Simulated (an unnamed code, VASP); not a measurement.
## CoP3 in two plane-wave programs

Aim: how closely do two programs agree when they are given the same cell, functional and k mesh? The cell is taken from a series of runs on this material, whose earlier steps may have relaxed, scaled, displaced or heated it; both programs get it as it stands.

Calculated with the unnamed code; plane waves, with VASP 6.6.1 beside it; BLYP with D3(BJ).

### 1. Starting point

Symmetry: Im-3, No. 204, cubic system. The conventional cell has a = 7.711 Å, b = 7.711 Å, c = 7.711 Å, α = 90.00°, β = 90.00°, γ = 90.00°. Nearest to Co lie 6 P at 2.23 Å. Nearest to P lie 2 Co at 2.23 Å and 2 P at 2.24 to 2.33 Å. Farther neighbours are not listed.

### 2. The unnamed code: relaxation of cell and atoms, BLYP with D3(BJ)

The unnamed code runs on its default PAW (the set named soft_2) files.

The relaxed volume is the usual yardstick between codes: in a stiff, nearly cubic crystal its relative difference is about their pressure difference at one cell divided by the bulk modulus.

Input file input.yaml:

```yaml
crystal:
  lattice:
    - [-3.8556, 3.8556, 3.8556]
    - [3.8556, -3.8556, 3.8556]
    - [3.8556, 3.8556, -3.8556]
  atoms:
    - { symbol: Co, position: [0.5, 0.5, 0.5] }
    - { symbol: Co, position: [0.0, 0.0, 0.5] }
    - { symbol: Co, position: [0.5, 0.0, 0.0] }
    - { symbol: Co, position: [0.0, 0.5, 0.0] }
    - { symbol: P, position: [0.49408, 0.14513, 0.34895] }
    - { symbol: P, position: [0.79618, 0.14513, 0.65105] }
    - { symbol: P, position: [0.50592, 0.85487, 0.65105] }
    - { symbol: P, position: [0.20382, 0.85487, 0.34895] }
    - { symbol: P, position: [0.34895, 0.49408, 0.14513] }
    - { symbol: P, position: [0.65105, 0.79618, 0.14513] }
    - { symbol: P, position: [0.65105, 0.50592, 0.85487] }
    - { symbol: P, position: [0.34895, 0.20382, 0.85487] }
    - { symbol: P, position: [0.14513, 0.34895, 0.49408] }
    - { symbol: P, position: [0.14513, 0.65105, 0.79618] }
    - { symbol: P, position: [0.85487, 0.65105, 0.50592] }
    - { symbol: P, position: [0.85487, 0.34895, 0.20382] }
kpoints:
  mp_grid: { grid: [6, 6, 6] }
hamiltonian:
  xc: blyp
  dispersion: d3bj
scf:
  occupations: { method: gaussian, width: 0.1 }
output:
  forces: true
  stress: true
  eigenvalues: true
relax:
  adjacent_minimum: "off"
  f_tol: 0.005
  max_steps: 60
  cell: { stress_tol: 0.03 }
```

Run with:

```
> dft run input.yaml --threads 4 --pin off --max-ram 16384MiB --backend cpu --events-out ev --progress --plain --runs-dir out
```

Numbers of over 12 decimals in the logs are rounded to 6 here.

The program printed:

```text
Engine: dft, aarch64-unknown-linux-gnu
Pseudopotentials: kind: paw
Pseudopotential: Co, paw, valence charge 17, recommended cutoff 420 eV (normal), Co.paw
Pseudopotential: P, paw, valence charge 5, recommended cutoff 420 eV (normal), P.paw
Functional definition: BLYP
  parameter beta = 0.0042
  parameter a = 0.04918
  parameter b = 0.132
  parameter c = 0.2533
  parameter d = 0.349
  exchange = b88_x(beta = beta)
  correlation = lyp_c(a = a, b = b, c = c, d = d)
Crystal: 16 atoms, lattice volume = 229.264 Å³
Basis set: ecut = 420 eV, 4537 PW (Γ), exchange–correlation on 90×90×90 points (8 copies of the dense FFT grid, shifted against one another)
Bands: 80, of which v1, the nominal top of the filled ones, is band 64 counted from 1 (63 counted from 0)
Symmetry: 24 space group operations
Space group: Im-3 (ITA 204), of the structure as read, at distance tolerance 6.1e-5 Å
k-points: 18 of 216
Non-local potential: Co, projectors of the file, l = 0: 3, l = 1: 2, l = 2: 3, l = 3: 1
Non-local potential: P, projectors of the file, l = 0: 2, l = 1: 2, l = 2: 2
PAW form: soft (Blöchl's): semilocal exchange-correlation on the pseudo side does not see the compensation charge
PAW frozen core: Co, regenerated for the run's functional, and the local potential with it (the file was generated under x = pbe(κ = 0.804, μ = 0.219515), c = pbe(β = 0.066725))
PAW frozen core: P, regenerated for the run's functional, and the local potential with it (the file was generated under x = pbe(κ = 0.804, μ = 0.219515), c = pbe(β = 0.066725))
PAW one-centre angular grid: Co, 590 points (default); XC on 64 Gauss nodes
PAW one-centre angular grid: P, 110 points (default); XC on 64 Gauss nodes
Initial density: superposition of atomic densities (neutral atoms: chi_scale 0, normalization atom), corrected by the library's trained network
Initial wavefunctions: pseudopotential atomic-orbital guess
Functional: x = b88, c = lyp
SCF iter   1: F=—  HF=-29675.090130 eV  |F-HF|=—  |Δ(HF+E_count)|=         —  Δρ=1.89e-2  dr2=6.62e-1  ethr=1.77e-3  ⟨swp⟩=8.9  Hψ=6732  notcnv=0  defer=4
preconditioner: auto → Resta (q_TF=auto, 2.476 Å⁻¹)  ε∞=10.5  [insulator: Δε(μ)=0.315 eV  Ē_g=7.805 eV  σ=0.100 eV  W_gap=0.93  n_scr=54 (ndim 8)  ℏωp=24.0 eV  f_vac=0.027  D(μ)=0.31/eV (n_scr^D=0)  ε∞_Penn≈10.5]
SCF iter   2: F=—  HF=-29675.154190 eV  |F-HF|=—  |Δ(HF+E_count)|=   6.41e-2  Δρ=3.36e-2  dr2=1.92e0  ethr=5.17e-4  ⟨swp⟩=2.1  Hψ=2355  notcnv=0  defer=146  recentre
SCF iter   3: F=—  HF=-29675.012300 eV  |F-HF|=—  |Δ(HF+E_count)|=   1.42e-1  Δρ=9.70e-3  dr2=2.04e-1  ethr=5.17e-4  ⟨swp⟩=2.0  Hψ=1971  notcnv=0  defer=146
SCF iter   4: F=—  HF=-29674.966737 eV  |F-HF|=—  |Δ(HF+E_count)|=   4.56e-2  Δρ=4.28e-3  dr2=4.32e-2  ethr=1.60e-4  ⟨swp⟩=1.1  Hψ=1660  notcnv=0  defer=146
SCF iter   5: F=—  HF=-29674.957040 eV  |F-HF|=—  |Δ(HF+E_count)|=   9.70e-3  Δρ=2.05e-3  dr2=5.61e-3  ethr=3.38e-5  ⟨swp⟩=2.0  Hψ=2134  notcnv=0  defer=146
SCF iter   6: F=—  HF=-29674.956747 eV  |F-HF|=—  |Δ(HF+E_count)|=   2.93e-4  Δρ=9.06e-4  dr2=1.47e-3  ethr=4.38e-6  ⟨swp⟩=2.3  Hψ=1969  notcnv=0  defer=146
SCF iter   7: F=—  HF=-29674.956684 eV  |F-HF|=—  |Δ(HF+E_count)|=   6.27e-5  Δρ=4.25e-4  dr2=3.09e-4  ethr=1.15e-6  ⟨swp⟩=1.0  Hψ=1282  notcnv=0  defer=146
SCF iter   8: F=—  HF=-29674.956664 eV  |F-HF|=—  |Δ(HF+E_count)|=   2.01e-5  Δρ=1.36e-4  dr2=3.38e-5  ethr=2.41e-7  ⟨swp⟩=2.0  Hψ=1734  notcnv=0  defer=146
SCF iter   9: F=—  HF=-29674.956507 eV  |F-HF|=—  |Δ(HF+E_count)|=   1.57e-4  Δρ=1.64e-5  dr2=6.96e-7  ethr=2.64e-8  ⟨swp⟩=2.0  Hψ=1751  notcnv=0  defer=146
SCF iter  10: F=-29674.956507 eV  HF=-29674.956507 eV  |F-HF|=2.03e-8  |Δ(HF+E_count)|=   1.78e-8  Δρ=5.05e-6  dr2=7.68e-8  ethr=7.81e-11  ⟨swp⟩=10.4  Hψ=8104  notcnv=0
SCF 1 converged in 10 iterations: F = -29674.956507 eV  dr2 = 7.68e-8
  greatest PAW one-centre occupation: 1.000 electrons in one spin orbital (limit 2), on the Co atom at site 3 (counted from 0), in its partial waves of l = 0
relax step   1: F+E_penalty+E_count = -29674.95650690 eV  Δ(F+E_penalty+E_count) = +0.000e0 eV  max|allowed force component| = 1.885e-1 eV/Å  Δτ_max = 0.0000 Å  P = -1.396 GPa  Ω = 229.264 Å³  (10 SCF iters, dr2 threshold 1.00e-7 eV, accepted)
Crystal: 16 atoms, lattice volume = 227.867 Å³
Basis set: ecut = 420 eV, 4417 PW (Γ), exchange–correlation on 90×90×90 points (8 copies of the dense FFT grid, shifted against one another)
Initial density: handed on by an earlier stage of this run
Initial wavefunctions: those handed on with the density
iter 1 solved again at ethr=1.81e-6 eV; its pass at ethr=3.10e-3 eV (dr2=2.31e-3 eV) is discarded
SCF iter   1: F=—  HF=-29674.976728 eV  |F-HF|=—  |Δ(HF+E_count)|=         —  Δρ=9.91e-4  dr2=2.33e-3  ethr=1.81e-6  ⟨swp⟩=2.1  Hψ=6599  notcnv=0
[...]
preconditioner: auto → Resta (q_TF=auto, 2.480 Å⁻¹)  ε∞=10.4  [insulator: Δε(μ)=0.427 eV  Ē_g=7.862 eV  σ=0.100 eV  W_gap=0.92  n_scr=54 (ndim 8)  ℏωp=24.2 eV  f_vac=0.026  D(μ)=0.30/eV (n_scr^D=0)  ε∞_Penn≈10.4]
SCF iter   2: F=—  HF=-29674.979911 eV  |F-HF|=—  |Δ(HF+E_count)|=   1.63e-4  Δρ=8.54e-5  dr2=1.06e-5  ethr=1.34e-10  ⟨swp⟩=4.2  Hψ=4107  notcnv=0
SCF iter   3: F=—  HF=-29674.979912 eV  |F-HF|=—  |Δ(HF+E_count)|=   5.00e-7  Δρ=7.83e-5  dr2=1.05e-5  ethr=1.34e-10  ⟨swp⟩=3.1  Hψ=3156  notcnv=0
SCF iter   4: F=—  HF=-29674.979910 eV  |F-HF|=—  |Δ(HF+E_count)|=   1.21e-6  Δρ=6.07e-6  dr2=5.01e-8  ethr=1.34e-10  ⟨swp⟩=2.9  Hψ=2679  notcnv=0
SCF iter   5: F=—  HF=-29674.979910 eV  |F-HF|=—  |Δ(HF+E_count)|=   9.01e-9  Δρ=1.63e-6  dr2=5.12e-9  ethr=3.91e-11  ⟨swp⟩=2.0  Hψ=1858  notcnv=0
SCF iter   6: F=—  HF=-29674.979910 eV  |F-HF|=—  |Δ(HF+E_count)|=   1.42e-9  Δρ=3.76e-7  dr2=3.21e-10  ethr=4.00e-12  ⟨swp⟩=2.0  Hψ=2591  notcnv=0
SCF iter   7: F=-29674.979910 eV  HF=-29674.979910 eV  |F-HF|=2.55e-11  |Δ(HF+E_count)|=  4.73e-11  Δρ=8.25e-8  dr2=1.57e-11  ethr=1.00e-12  ⟨swp⟩=6.3  Hψ=6441  notcnv=0
SCF 4 converged in 7 iterations: F = -29674.979910 eV  dr2 = 1.57e-11
relax step   4: F+E_penalty+E_count = -29674.97991036 eV  Δ(F+E_penalty+E_count) = +9.210e-4 eV  max|allowed force component| = 4.927e-4 eV/Å  Δτ_max = 0.0000 Å  P = +0.010 GPa  Ω = 226.919 Å³  stress off target by 9.78e-3 GPa  SCF on the basis re-selected at this cell (its energy is not comparable with the rows above)  (7 SCF iters)
basis re-selected at this cell: Δ(F+E_penalty+E_count) = +9.210e-4 eV, ΔP = -0.009 GPa vs the last step (what re-selecting the basis moved, of the pressure what is left beyond the Pulay correction that the steps carried, after the strain that the cell walked since its last selection, with what the two solves' SCF thresholds leave and, on support functions, any second-order correction that the steps lacked; it is no m [...]
SCF converged after 7 iterations
Free energy (F): -29674.979910 eV
Harris-Foulkes:  -29674.979910 eV  (|F-HF|=2.55e-11)
Internal energy: -29674.978426 eV  (E = F + TS)
E sigma→0 (E₀):  -29674.979168 eV
Entropy (-TS):   -0.001484 eV (-0.093 meV/atom)
Fermi energy:    12.494747 eV
--- Per-component energies (eV) ---
  E_band       = -1122.326310
  E_kinetic    = 2714.241227
  E_local      = -18019.588602  (includes V_loc(G=0)·N_el)
  E_nonlocal   = 2209.963382
  E_hartree    = 7777.083655
  E_xc         = -1372.726781
  E_vxc        = -1542.969680  (∫ρ·V_xc dr)
  E_paw        = -12992.612858  (= ΣΔE_a)
  E_vpaw       = -2038.139617  (= ΣTr[D̂ρ^β])
  E_aug_tail   = 0.000328  (compensation charges beyond the density's cutoff)
  E_ewald      = -9975.915071
  E_disp       = -15.648995  (pairwise vdW)
  E_core_change = 0.225288  (= ΣΔE_core)
  E_smearing   = -0.001484  (= −TS)
  E_closure    = -0.000000  (closes the sum)
  Σ components = -29674.979910   (vs F -29674.979910, Δ=0.00e0)
--- Forces (eV/Å), atoms counted from 1 ---
  atom   1  Co     0.00000000    -0.00000000    -0.00000000
  atom   2  Co     0.00000000    -0.00000000    -0.00000000
  atom   3  Co     0.00000000    -0.00000000     0.00000000
  atom   4  Co     0.00000000    -0.00000000     0.00000000
  atom   5  P      0.00000000    -0.00036515     0.00049266
  atom   6  P     -0.00000000     0.00036515     0.00049266
  atom   7  P     -0.00000000     0.00036515    -0.00049266
  atom   8  P      0.00000000    -0.00036515    -0.00049266
  atom   9  P      0.00049266     0.00000000    -0.00036515
  atom  10  P      0.00049266     0.00000000     0.00036515
  atom  11  P     -0.00049266    -0.00000000     0.00036515
  atom  12  P     -0.00049266     0.00000000    -0.00036515
  atom  13  P     -0.00036515     0.00049266    -0.00000000
  atom  14  P      0.00036515     0.00049266     0.00000000
  atom  15  P      0.00036515    -0.00049266     0.00000000
  atom  16  P     -0.00036515    -0.00049266    -0.00000000
  max |Σ_I F_I| component: 2.86e-18 eV/Å
--- Stress (GPa, compression-positive) ---
        0.009781      -0.000000       0.000000
       -0.000000       0.009781      -0.000000
        0.000000      -0.000000       0.009781
  P = ⅓ Tr σ = 0.0098 GPa (0.098 kbar)
--- Band table (eV; the first three rows and the last of 18) ---
  k-point 0: bands = [... 60 lower, 10.9932, 10.9932, 11.0665, 12.7027, 12.7027, 12.7808, 13.2424, 13.2424, ... 12 higher]
  k-point 1: bands = [... 60 lower, 10.6804, 10.7288, 11.0047, 12.1689, 12.6377, 12.8088, 13.4230, 13.5479, ... 12 higher]
  k-point 2: bands = [... 60 lower, 10.7892, 10.8514, 10.8671, 11.4501, 12.6758, 13.0887, 13.5214, 13.6226, ... 12 higher]
  k-point 17: bands = [... 60 lower, 10.3382, 10.3619, 10.3619, 10.3619, 12.6780, 12.6780, 12.6780, 13.3575, ... 12 higher]
--- Relaxed structure (3 steps of the walk, 3 accepted, 1 SCFs on fresh bases) ---
  F+E_penalty+E_count = -29674.97991036 eV   max|allowed force component| = 4.927e-4 eV/Å   (the final SCF, on the basis selected at the relaxed cell)
  cell:  # Å, volume = 226.9186 Å³
    - [-3.842407, 3.842407, 3.842407]
    - [3.842407, -3.842407, 3.842407]
    - [3.842407, 3.842407, -3.842407]
  atoms:
    - { symbol: Co, position: [0.5, 0.5, 0.5] }
    - { symbol: Co, position: [0.0, 0.0, 0.5] }
    - { symbol: Co, position: [0.5, 0.0, 0.0] }
    - { symbol: Co, position: [0.0, 0.5, 0.0] }
    - { symbol: P, position: [0.492481, 0.145026, 0.347455] }
    - { symbol: P, position: [0.797572, 0.145026, 0.652545] }
    - { symbol: P, position: [0.507519, 0.854974, 0.652545] }
    - { symbol: P, position: [0.202428, 0.854974, 0.347455] }
    - { symbol: P, position: [0.347455, 0.492481, 0.145026] }
    - { symbol: P, position: [0.652545, 0.797572, 0.145026] }
    - { symbol: P, position: [0.652545, 0.507519, 0.854974] }
    - { symbol: P, position: [0.347455, 0.202428, 0.854974] }
    - { symbol: P, position: [0.145026, 0.347455, 0.492481] }
    - { symbol: P, position: [0.145026, 0.652545, 0.797572] }
    - { symbol: P, position: [0.854974, 0.652545, 0.507519] }
    - { symbol: P, position: [0.854974, 0.347455, 0.202428] }
```

Elapsed: 29 s, on 4 threads of Arm Neoverse V2, shared host; peak memory 0.89 GiB.

(Continued in part 2 of 2.)

[Lines on the potential files, build, host, timing and source positions are cut from VASP's logs without a mark.]

[Logs are printed without paths, hosts, clocks, repeated set-up lines and the standing remarks that a program may print on its own settings, such as how far it seeks lower states.]

[Hosts, paths, dates, database ids (printed as entryN), source tags and the programs' standing remarks are cut or masked in the printed files.]

[VASP runs that did not converge can be left out without a line of their own.]
